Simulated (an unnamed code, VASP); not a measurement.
**MoH in two plane-wave programs**

One calculation is typed for both programs; each brings its own data sets. How far apart do they land? The cell is taken from a series of runs on this material, whose earlier steps may have relaxed, scaled, displaced or heated it; both programs get it as it stands.

Calculated with the unnamed code; plane waves, with VASP 6.6.1 beside it; PBE.

## (1) Starting point

Symmetry: P6_3/mmc, No. 194, hexagonal system. The conventional cell has a = 2.917 Å, b = 2.917 Å, c = 5.122 Å, α = 90.00°, β = 90.00°, γ = 120.00°. Nearest to H lie 6 Mo at 2.12 Å. Nearest to Mo lie 6 H at 2.12 Å. Farther neighbours are not listed.

Coordinates:

```
H Mo
1.0
     2.91740    0.00000    0.00000
    -1.45870    2.52654    0.00000
     0.00000    0.00000    5.12230
H Mo
2 2
Cartesian
  0.0000 1.6844 1.2806
  1.4587 0.8422 3.8417
  0.0000 0.0000 0.0000
  0.0000 0.0000 2.5612
```

## (2) VASP: relaxation of cell and atoms, PBE

The relaxed volume is the usual yardstick between codes: in a stiff, nearly cubic crystal its relative difference is about their pressure difference at one cell divided by the bulk modulus.

Lines of VASP's logs that name or quote its potential files are left out.

The input, INCAR:

```
SYSTEM = MoH
PREC = Accurate
ENCUT = 500
EDIFF = 1E-07
NELM = 120
ISMEAR = 1
SIGMA = 0.15
LREAL = .FALSE.
ALGO = Normal
GGA = PE
NBANDS = 21
LASPH = .TRUE.
LORBIT = 11
LWAVE = .FALSE.
LCHARG = .FALSE.
ISIF = 3
IBRION = 2
NSW = 80
EDIFFG = -0.005
GGA_COMPAT = .FALSE.
NELMIN = 4
```

The input, POSCAR:

```
MoH
1.0
    2.9173960000      0.0000000000      0.0000000000
   -1.4586980000      2.5265390000      0.0000000000
    0.0000000000      0.0000000000      5.1223040000
H Mo
2 2
Direct
    0.3333332674      0.6666665347      0.2500000000
    0.6666667326      0.3333334653      0.7500000000
    0.0000000000      0.0000000000      0.0000000000
    0.0000000000      0.0000000000      0.5000000000
```

The input, KPOINTS:

```
Automatic mesh
0
Gamma
15 15 8
0 0 0
```

Potentials, in the order of the species: H and Mo_sv (PBE family, release 64).

Started as:

```sh
> mpirun -np 1 vasp_std
```

Numbers of over 12 decimals in the logs are rounded to 6 here.

What it wrote:

```text
[banner, memory and clock lines left out]
running    1 mpi-ranks, on    1 nodes
 distrk:  each k-point on    1 cores,    1 groups
 distr:  one band on    1 cores,    1 groups

 POSCAR found type information on POSCAR H Mo
 POSCAR found :  2 types and       4 ions
 LDA part: xc-table for (Slater+PW92), standard interpolation
 POSCAR, INCAR and KPOINTS ok, starting setup
 FFT: planning ... GRIDC
 FFT: planning ... GRID_SOFT
 FFT: planning ... GRID
 WAVECAR not read
 entering main loop
       N       E                     dE             d eps       ncg     rms          rms(c)
DAV:   1     0.275091176650E+03    0.27509E+03   -0.17474E+04  5670   0.143E+03
DAV:   2    -0.210071022169E+02   -0.29610E+03   -0.28695E+03  6416   0.432E+02
DAV:   3    -0.280476809453E+02   -0.70406E+01   -0.67376E+01  6904   0.650E+01
DAV:   4    -0.281109731174E+02   -0.63292E-01   -0.63028E-01  5960   0.583E+00
DAV:   5    -0.281116147452E+02   -0.64163E-03   -0.64140E-03  6873   0.541E-01    0.219E+01
DAV:   6    -0.268304564582E+02    0.12812E+01   -0.31378E+00  6277   0.135E+01    0.686E+00
DAV:   7    -0.267435962514E+02    0.86860E-01   -0.41835E-01  6684   0.417E+00    0.154E+00
DAV:   8    -0.267397770060E+02    0.38192E-02   -0.19284E-02  5910   0.135E+00    0.116E-01
DAV:   9    -0.267397302968E+02    0.46709E-04   -0.30595E-04  6506   0.169E-01    0.528E-02
DAV:  10    -0.267397291823E+02    0.11145E-05   -0.73977E-05  6310   0.693E-02    0.195E-02
DAV:  11    -0.267397307648E+02   -0.15825E-05   -0.27498E-06  6442   0.125E-02    0.330E-03
DAV:  12    -0.267397302458E+02    0.51902E-06   -0.47683E-07  5241   0.516E-03    0.935E-04
DAV:  13    -0.267397301492E+02    0.96604E-07   -0.61256E-08  3488   0.174E-03
   1 F= -.26739730E+02 E0= -.26738851E+02  d E =-.267397E+02
 curvature:   0.00 expect dE= 0.000E+00 dE for cont linesearch  0.000E+00
 trial: gam= 0.00000 g(F)=  0.223E-43 g(S)=  0.264E-03 ort = 0.000E+00 (trialstep = 0.100E+01)
 search vector abs. value=  0.264E-03
 bond charge predicted
       N       E                     dE             d eps       ncg     rms          rms(c)
DAV:   1    -0.267428740007E+02   -0.31438E-02   -0.83517E-02  5800   0.294E+00    0.557E-01
DAV:   2    -0.267399446974E+02    0.29293E-02   -0.76339E-03  5773   0.788E-01    0.105E-01
DAV:   3    -0.267397635919E+02    0.18111E-03   -0.94285E-04  6451   0.257E-01    0.698E-02
DAV:   4    -0.267397652505E+02   -0.16586E-05   -0.72651E-05  6350   0.551E-02    0.198E-02
DAV:   5    -0.267397616526E+02    0.35979E-05   -0.19481E-05  6215   0.362E-02    0.559E-03
DAV:   6    -0.267397609831E+02    0.66943E-06   -0.46538E-07  5138   0.545E-03    0.699E-04
DAV:   7    -0.267397609013E+02    0.81858E-07   -0.28673E-08  3220   0.169E-03
   2 F= -.26739761E+02 E0= -.26738919E+02  d E =-.307521E-04
 trial-energy change:   -0.000031  1 .order   -0.000033   -0.000264    0.000199
 step:   0.5645(harm=  0.5705)  dis= 0.00000  next Energy=   -26.739804 (dE=-0.742E-04)
 bond charge predicted
       N       E                     dE             d eps       ncg     rms          rms(c)
DAV:   1    -0.267403923715E+02   -0.63139E-03   -0.15819E-02  5810   0.128E+00    0.245E-01
DAV:   2    -0.267398298102E+02    0.56256E-03   -0.14460E-03  5793   0.343E-01    0.456E-02
DAV:   3    -0.267397971324E+02    0.32678E-04   -0.17822E-04  6433   0.112E-01    0.310E-02
DAV:   4    -0.267398051437E+02   -0.80113E-05   -0.13457E-05  6350   0.237E-02    0.825E-03
DAV:   5    -0.267398040078E+02    0.11359E-05   -0.34208E-06  6180   0.153E-02    0.222E-03
DAV:   6    -0.267398043813E+02   -0.37357E-06   -0.84016E-08  4180   0.226E-03    0.297E-04
DAV:   7    -0.267398044322E+02   -0.50842E-07   -0.91538E-09  2950   0.850E-04
   3 F= -.26739804E+02 E0= -.26738946E+02  d E =-.742830E-04
 curvature:  -0.29 expect dE=-0.134E-05 dE for cont linesearch -0.287E-08
 trial: gam= 0.01159 g(F)=  0.878E-44 g(S)=  0.469E-05 ort = 0.163E-05 (trialstep = 0.913E+00)
 search vector abs. value=  0.476E-05
 reached required accuracy - stopping structural energy minimisation
```

OUTCAR, selected parts (step 2):

```text
ion  position               nearest neighbor table
   1  0.333  0.667  0.250-   3 2.12   4 2.12   3 2.12   4 2.12   3 2.12   4 2.12
   2  0.667  0.333  0.750-   3 2.12   4 2.12   3 2.12   4 2.12   3 2.12   4 2.12
   3  0.000  0.000  0.000-   1 2.12   2 2.12   2 2.12   1 2.12   1 2.12   2 2.12   4 2.56   4 2.56

  LATTYP: Found a hexagonal cell.
 ALAT       =     2.9173960000
 C/A-ratio  =     1.7557794691

 Subroutine GETGRP returns: Found 24 space group operations
 (whereof 12 operations were pure point group operations)

The static configuration has the point symmetry D_3d.
 The point group associated with its full space group is D_6h.

 Found    135 irreducible k-points:

   k-points           NKPTS =    135   k-points in BZ     NKDIM =    135   number of bands    NBANDS=     21

   dimension x,y,z NGX =    24 NGY =   24 NGZ =   40
   dimension x,y,z NGXF=    48 NGYF=   48 NGZF=   80

   ENCUT  =  500.0 eV  36.75 Ry    6.06 a.u.   5.32  5.32  9.34*2*pi/ulx,y,z

   NELECT =      30.0000    total number of electrons

 k-points in reciprocal lattice and weights: Automatic mesh
   0.00000000  0.00000000  0.00000000       0.001
   0.06666667  0.00000000  0.00000000       0.003
   0.13333333  0.00000000  0.00000000       0.003
   0.20000000  0.00000000  0.00000000       0.003
   0.26666667  0.00000000  0.00000000       0.003
   0.33333333  0.00000000  0.00000000       0.003
   0.40000000 -0.00000000  0.00000000       0.003
   0.46666667  0.00000000  0.00000000       0.003
   0.06666667  0.06666667  0.00000000       0.003
[...]
0.33333333  0.26666667  0.50000000       0.007
   0.33333333  0.33333333  0.50000000       0.001

 average (electrostatic) potential at core
       1 -27.0885       2 -27.0885       3 -70.6281       4 -70.6281

 E-fermi :  11.1019

 k-point     1 :       0.0000    0.0000    0.0000
  band No.  band energies     occupation
    ...
     14       9.5799      2.00000
     15      10.5640      2.00000
     16      10.5640      2.00000
     17      10.7027      2.00109
     18      10.7027      2.00109
     19      14.3062      0.00000
     20      14.3062      0.00000
     21      19.3966      0.00000

 k-point     2 :       0.0667    0.0000    0.0000
  band No.  band energies     occupation
    ...
     14       9.7022      2.00000
     15      10.5142      2.00000
     16      10.5965      2.00002
     17      10.7159      2.00166
     18      10.8242      2.02508
     19      14.1706      0.00000
     20      14.2843      0.00000
     21      19.6739      0.00000

 k-point     3 :       0.1333    0.0000    0.0000
  band No.  band energies     occupation
    ...
     12       7.7203      2.00000
     13       9.1151      2.00000
     14      10.0231      2.00000
     15      10.3528      2.00000
     16      10.4183      2.00000
     17      11.1802      0.23622
     18      11.2313     -0.00869
     19      13.8145     -0.00000
     20      14.2231      0.00000
     21      18.9839      0.00000

  Total       -0.0119791     -0.0119791      0.0100973      0.0000000      0.0000000      0.0000000
  in kB       -0.5075415     -0.5075414      0.4278095      0.0000000      0.0000000      0.0000000
  external PRESSURE =      -0.1957578 kB  Pullay stress =       0.0000000 kB

  energy-cutoff  :      500.00
  volume of cell :       37.81
      direct lattice vectors                 reciprocal lattice vectors
     2.918376000  0.000000000  0.000000000     0.342656327  0.197832726  0.000000000
    -1.459188000  2.527387705  0.000000000    -0.000000000  0.395665452  0.000000000
     0.000000000 -0.000000000  5.126853683     0.000000000  0.000000000  0.195051402

 POSITION                                       TOTAL-FORCE (eV/Angst)
 -----------------------------------------------------------------------------------
      0.00000      1.68492      1.28171         0.000000      0.000000      0.000000
      1.45919      0.84246      3.84514        -0.000000     -0.000000      0.000000
     -0.00000      0.00000      0.00000         0.000000     -0.000000      0.000000
      0.00000     -0.00000      2.56343        -0.000000     -0.000000      0.000000
 -----------------------------------------------------------------------------------
    total drift:                                0.000019     -0.000086     -0.000002

  FREE ENERGIE OF THE ION-ELECTRON SYSTEM (eV)
  ---------------------------------------------------
  free  energy   TOTEN  =       -26.7398044322 eV

  energy  without entropy=      -26.7372291781  energy(sigma->0) =      -26.73894601

 reached required accuracy - stopping structural energy minimisation

 total charge
# of ion       s       p       d       tot
------------------------------------------
    1        0.497   0.031   0.000   0.528
    2        0.497   0.031   0.000   0.528
    3        2.314   6.138   4.104  12.556
    4        2.314   6.138   4.104  12.556
--------------------------------------------------
tot          5.622  12.338   8.208  26.168

[... 3 further parts left out ...]
```

CONTCAR:

```
MoH
   1.00000000000000
     2.9183760003633128    0.0000000000000000    0.0000000000000000
    -1.4591880001816564    2.5273877051610691    0.0000000000000000
     0.0000000000000000   -0.0000000000000000    5.1268536826187656
  H               Mo
     2     2
Direct
     0.3333332674000005    0.6666665346999991    0.2500000000000000
     0.6666667325999995    0.3333334653000009    0.7500000000000000
     0.0000000000000000    0.0000000000000000    0.0000000000000000
     0.0000000000000000    0.0000000000000000    0.5000000000000000
```

The run keeps the 24 symmetry operations of its start, so it cannot find a distortion of lower symmetry.

## (3) the unnamed code: relaxation of cell and atoms, PBE

The unnamed code runs on its default PAW (the set named soft_2) files.

The same cell, functional, mesh and smearing now go to the unnamed code, which takes its cutoff from its data sets.

The input, input.yaml:

```yaml
crystal:
  lattice:
    - [2.917395646, -2.9e-09, 0.0]
    - [-1.4586978205, 2.5265387438, 0.0]
    - [0.0, 0.0, 5.1223042259]
  atoms:
    - { symbol: H, position: [0.3333333333, 0.6666666667, 0.25] }
    - { symbol: H, position: [0.6666666667, 0.3333333333, 0.75] }
    - { symbol: Mo, position: [0.0, 0.0, 0.0] }
    - { symbol: Mo, position: [0.0, 0.0, 0.5] }
kpoints:
  mp_grid: { grid: [15, 15, 8] }
hamiltonian:
  xc: pbe
scf:
  occupations: { method: methfessel_paxton, width: 0.15 }
output:
  forces: true
  stress: true
  eigenvalues: true
relax:
  adjacent_minimum: "off"
  f_tol: 0.001
  max_steps: 60
  cell: { stress_tol: 0.01 }
```

Started as:

```sh
> dft run input.yaml --threads 2 --pin off --max-ram 5120MiB --backend cpu --events-out ev --progress --plain --runs-dir out
```

What it wrote:

```text
Engine: dft, x86_64-unknown-linux-gnu
Pseudopotentials: kind: paw
Pseudopotential: H, paw, valence charge 1, recommended cutoff 420 eV (normal), H.paw
Pseudopotential: Mo, paw, valence charge 14, recommended cutoff 420 eV (normal), Mo.paw
Functional definition: PBE
  parameter kappa = 0.804
  parameter beta = 0.066725
  exchange = pbe_x(kappa = kappa, mu = beta*pi^2/3)
  correlation = pbe_c(beta = beta)
Crystal: 4 atoms, lattice volume = 37.756 Å³
Basis set: ecut = 420 eV, 725 PW (Γ), exchange–correlation on 40×40×72 points (8 copies of the dense FFT grid, shifted against one another)
Bands: 19, of which v1, the nominal top of the filled ones, is band 15 counted from 1 (14 counted from 0)
Symmetry: 24 space group operations
Space group: P63/mmc (ITA 194), of the structure as read, at distance tolerance 3.4e-5 Å
k-points: 135 of 1800
Non-local potential: H, projectors of the file, l = 0: 2, l = 1: 1
Non-local potential: Mo, projectors of the file, l = 0: 3, l = 1: 2, l = 2: 2, l = 3: 1
PAW form: soft (Blöchl's): semilocal exchange-correlation on the pseudo side does not see the compensation charge
PAW one-centre angular grid: H, 110 points (default); XC on 64 Gauss nodes
PAW one-centre angular grid: Mo, 590 points (default); XC on 64 Gauss nodes
Initial density: superposition of atomic densities (neutral atoms: chi_scale 0, normalization atom), corrected by the library's trained network
Initial wavefunctions: pseudopotential atomic-orbital guess
Functional: x = pbe(κ = 0.804, μ = 0.219515), c = pbe(β = 0.066725)
SCF iter   1: F=—  HF=-9941.888291 eV  |F-HF|=—  |Δ(HF+E_count)|=         —  Δρ=9.71e-3  dr2=1.33e-2  ethr=1.77e-3  ⟨swp⟩=5.1  Hψ=11214  notcnv=0
preconditioner: auto → Kerker (q_TF=auto, 2.626 Å⁻¹)  [metal: Δε(μ)=0.012 eV  Ē_g=5.287 eV  σ=0.150 eV  W_gap=0.07  n_scr=10 (ndim 8)  ℏωp=22.6 eV  f_vac=0.000  D(μ)=3.09/eV (n_scr^D=36)]
SCF iter   2: F=—  HF=-9941.887726 eV  |F-HF|=—  |Δ(HF+E_count)|=   5.66e-4  S|Δr|=    0.00e0  Δρ=5.34e-3  dr2=4.28e-3  ethr=4.45e-5  ⟨swp⟩=1.4  Hψ=3853  notcnv=0
SCF iter   3: F=—  HF=-9941.887703 eV  |F-HF|=—  |Δ(HF+E_count)|=   2.24e-5  S|Δr|=    0.00e0  Δρ=6.35e-4  dr2=1.17e-4  ethr=1.43e-5  ⟨swp⟩=2.4  Hψ=3775  notcnv=0
SCF iter   4: F=—  HF=-9941.887692 eV  |F-HF|=—  |Δ(HF+E_count)|=   1.13e-5  S|Δr|=    0.00e0  Δρ=1.22e-4  dr2=4.43e-6  ethr=3.91e-7  ⟨swp⟩=1.9  Hψ=3753  notcnv=0
SCF iter   5: F=—  HF=-9941.887700 eV  |F-HF|=—  |Δ(HF+E_count)|=   8.12e-6  S|Δr|=    0.00e0  Δρ=3.13e-5  dr2=2.29e-7  ethr=1.48e-8  ⟨swp⟩=2.1  Hψ=3416  notcnv=0
SCF iter   6: F=-9941.887700 eV  HF=-9941.887700 eV  |F-HF|=4.29e-9  |Δ(HF+E_count)|=   2.78e-8  S|Δr|=    0.00e0  Δρ=6.11e-6  dr2=7.23e-9  ethr=3.33e-10  ⟨swp⟩=4.6  Hψ=8816  notcnv=0
SCF 1 converged in 6 iterations: F = -9941.887700 eV  dr2 = 7.23e-9
  greatest PAW one-centre occupation: 0.998 electrons in one spin orbital (limit 2), on the Mo atom at site 3 (counted from 0), in its partial waves of l = 0
relax step   1: F+E_penalty+E_count = -9941.88770011 eV  Δ(F+E_penalty+E_count) = +0.000e0 eV  max|allowed force component| = 1.084e-18 eV/Å  Δτ_max = 0.0000 Å  P = -0.008 GPa  Ω = 37.756 Å³  (6 SCF iters, dr2 threshold 1.00e-7 eV, accepted)
[...]
relax step   2: F+E_penalty+E_count = -9941.88771071 eV  Δ(F+E_penalty+E_count) = -1.059e-5 eV  max|allowed force component| = 2.602e-18 eV/Å  Δτ_max = 0.0000 Å  P = +0.053 GPa  Ω = 37.743 Å³  energy of the carried Pulay correction = +1.091e-5 eV  (4 SCF iters, dr2 threshold 8.32e-9 eV, rejected (line search))
[...]
relax step   3: F+E_penalty+E_count = -9941.88770501 eV  Δ(F+E_penalty+E_count) = -4.898e-6 eV  max|allowed force component| = 1.590e-18 eV/Å  Δτ_max = 0.0000 Å  P = +0.004 GPa  Ω = 37.753 Å³  energy of the carried Pulay correction = +2.635e-6 eV  (6 SCF iters, accepted)
[...]
relax step   4: F+E_penalty+E_count = -9941.88770473 eV  Δ(F+E_penalty+E_count) = +2.762e-7 eV  max|allowed force component| = 2.674e-18 eV/Å  Δτ_max = 0.0000 Å  P = +0.001 GPa  Ω = 37.753 Å³  energy of the carried Pulay correction = +2.296e-6 eV  (3 SCF iters, dr2 threshold 5.61e-10 eV, accepted)
[...]
relax step   5: F+E_penalty+E_count = -9941.88770443 eV  Δ(F+E_penalty+E_count) = +3.037e-7 eV  max|allowed force component| = 2.530e-18 eV/Å  Δτ_max = 0.0000 Å  P = +0.001 GPa  Ω = 37.753 Å³  stress off target by 2.04e-3 GPa  SCF on the basis re-selected at this cell (its energy is not comparable with the rows above)  (5 SCF iters)
basis re-selected at this cell: Δ(F+E_penalty+E_count) = +3.037e-7 eV, ΔP = -0.000 GPa vs the last step (what re-selecting the basis moved, of the pressure what is left beyond the Pulay correction that the steps carried, after the strain that the cell walked since its last selection, with what the two solves' SCF thresholds leave and, on support functions, any second-order correction that the steps lacked; it is no m [...]
SCF converged after 5 iterations
Stability not checked: this state was not tested for a lower state beside it, because cold or Methfessel-Paxton smearing, or corrected tetrahedra, fill the levels in a way that the test cannot read (fill_not_monotonic; see scf.lower_state_search)
Free energy (F): -9941.887704 eV
Harris-Foulkes:  -9941.887704 eV  (|F-HF|=1.82e-12)
Internal energy: -9941.885093 eV  (E = F + TS)
E sigma→0 (E₀):  -9941.887052 eV
Entropy (-TS):   -0.002612 eV (-0.653 meV/atom)
Fermi energy:    18.320620 eV
Step filling:    the computed levels leave a gap of 0.0081 eV = 0.1 smearing widths at the electron count; against every level under it full and every level over it empty, smearing changes F+E_penalty+E_count by -1.355 meV and its σ→0 estimate by -0.702 meV
--- Per-component energies (eV) ---
  E_band       = -168.503405
  E_kinetic    = 912.989181
  E_local      = -1813.739961  (includes V_loc(G=0)·N_el)
  E_nonlocal   = 292.012840
  E_hartree    = 606.382634
  E_xc         = -385.196539
  E_vxc        = -481.738400  (∫ρ·V_xc dr)
  E_paw        = -6404.792798  (= ΣΔE_a)
  E_vpaw       = -290.790258  (= ΣTr[D̂ρ^β])
  E_aug_tail   = -0.002077  (compensation charges beyond the density's cutoff)
  E_ewald      = -3149.538373
  E_smearing   = -0.002612  (= −TS)
  E_closure    = 0.000000  (closes the sum)
  Σ components = -9941.887704   (vs F -9941.887704, Δ=0.00e0)
--- Forces (eV/Å), atoms counted from 1 ---
  atom   1  H     -0.00000000    -0.00000000     0.00000000
  atom   2  H      0.00000000     0.00000000     0.00000000
  atom   3  Mo     0.00000000     0.00000000    -0.00000000
  atom   4  Mo     0.00000000     0.00000000     0.00000000
  max |Σ_I F_I| component: 2.89e-19 eV/Å
--- Stress (GPa, compression-positive) ---
        0.001064       0.000000       0.000000
        0.000000       0.001064       0.000000
        0.000000       0.000000       0.002045
  P = ⅓ Tr σ = 0.0014 GPa (0.014 kbar)
--- Band table (eV; the first three rows and the last of 135) ---
  k-point 0: bands = [... 11 lower, 14.3215, 16.7938, 16.7938, 17.7770, 17.7770, 17.9195, 17.9195, 21.5306]
  k-point 1: bands = [... 11 lower, 14.7137, 16.8332, 16.8332, 17.8708, 17.8708, 17.8817, 17.8817, 21.3236]
  k-point 2: bands = [... 11 lower, 15.3202, 16.9454, 16.9454, 17.7356, 17.7356, 18.1914, 18.1914, 20.7811]
  k-point 134: bands = [... 11 lower, 15.1424, 17.6333, 17.6333, 18.0034, 18.0034, 18.0619, 18.0619, 23.9779]
--- Relaxed structure (4 steps of the walk, 3 accepted, 1 SCFs on fresh bases) ---
  F+E_penalty+E_count = -9941.88770443 eV   max|allowed force component| = 2.530e-18 eV/Å   (the final SCF, on the basis selected at the relaxed cell)
  cell:  # Å, volume = 37.7531 Å³
    - [2.917037, -2.8930203841660373e-9, 0.0]
    - [-1.458519, 2.526228, 0.0]
    - [0.0, 0.0, 5.123164]
  atoms:
    - { symbol: H, position: [0.333333, 0.666667, 0.250000] }
    - { symbol: H, position: [0.666667, 0.333333, 0.75] }
    - { symbol: Mo, position: [0, 0, 0] }
    - { symbol: Mo, position: [0, 0, 0.500000] }
```

It took 29 s on 2 threads of AMD EPYC 7R43 (Zen 3), shared host; peak memory 0.43 GiB.

## (4) Comparison

Known differences besides the potentials themselves: the cutoff is 420 eV in the unnamed code and 500 eV in VASP; the unnamed code adds a Pulay correction to the stress that steers its cell, VASP none. Total energies have different zeros and are not compared.

Compared:

| quantity | unnamed code | VASP | difference |
| --- | --- | --- | --- |
| volume (Å³) | 37.75 | 37.81 | -0.16 % |
| edge a after relaxation, in the typed setting (Å) | 2.917 | 2.918 | -0.05 % |
| edge c after relaxation, in the typed setting (Å) | 5.123 | 5.127 | -0.07 % |

## (5) Results

```yaml
difference_in_volume_relaxation_of_cell_and_atoms_pbe: -0.16 %
```

What this shows: The difference in volume is -0.16 % (relaxation of cell and atoms, PBE), within the 1.2 % picked in this series as the mark of a large difference, as far as the stopping tolerances let one tell. How closely two codes agree says nothing of how well the functional describes the real material.

[Lines on the potential files, build, host, timing and source positions are cut from VASP's logs without a mark.]

[Logs are printed without paths, hosts, clocks, repeated set-up lines and the standing remarks that a program may print on its own settings, such as how far it seeks lower states.]

[Hosts, paths, dates, database ids (printed as entryN), source tags and the programs' standing remarks are cut or masked in the printed files.]

[VASP runs that did not converge can be left out without a line of their own.]
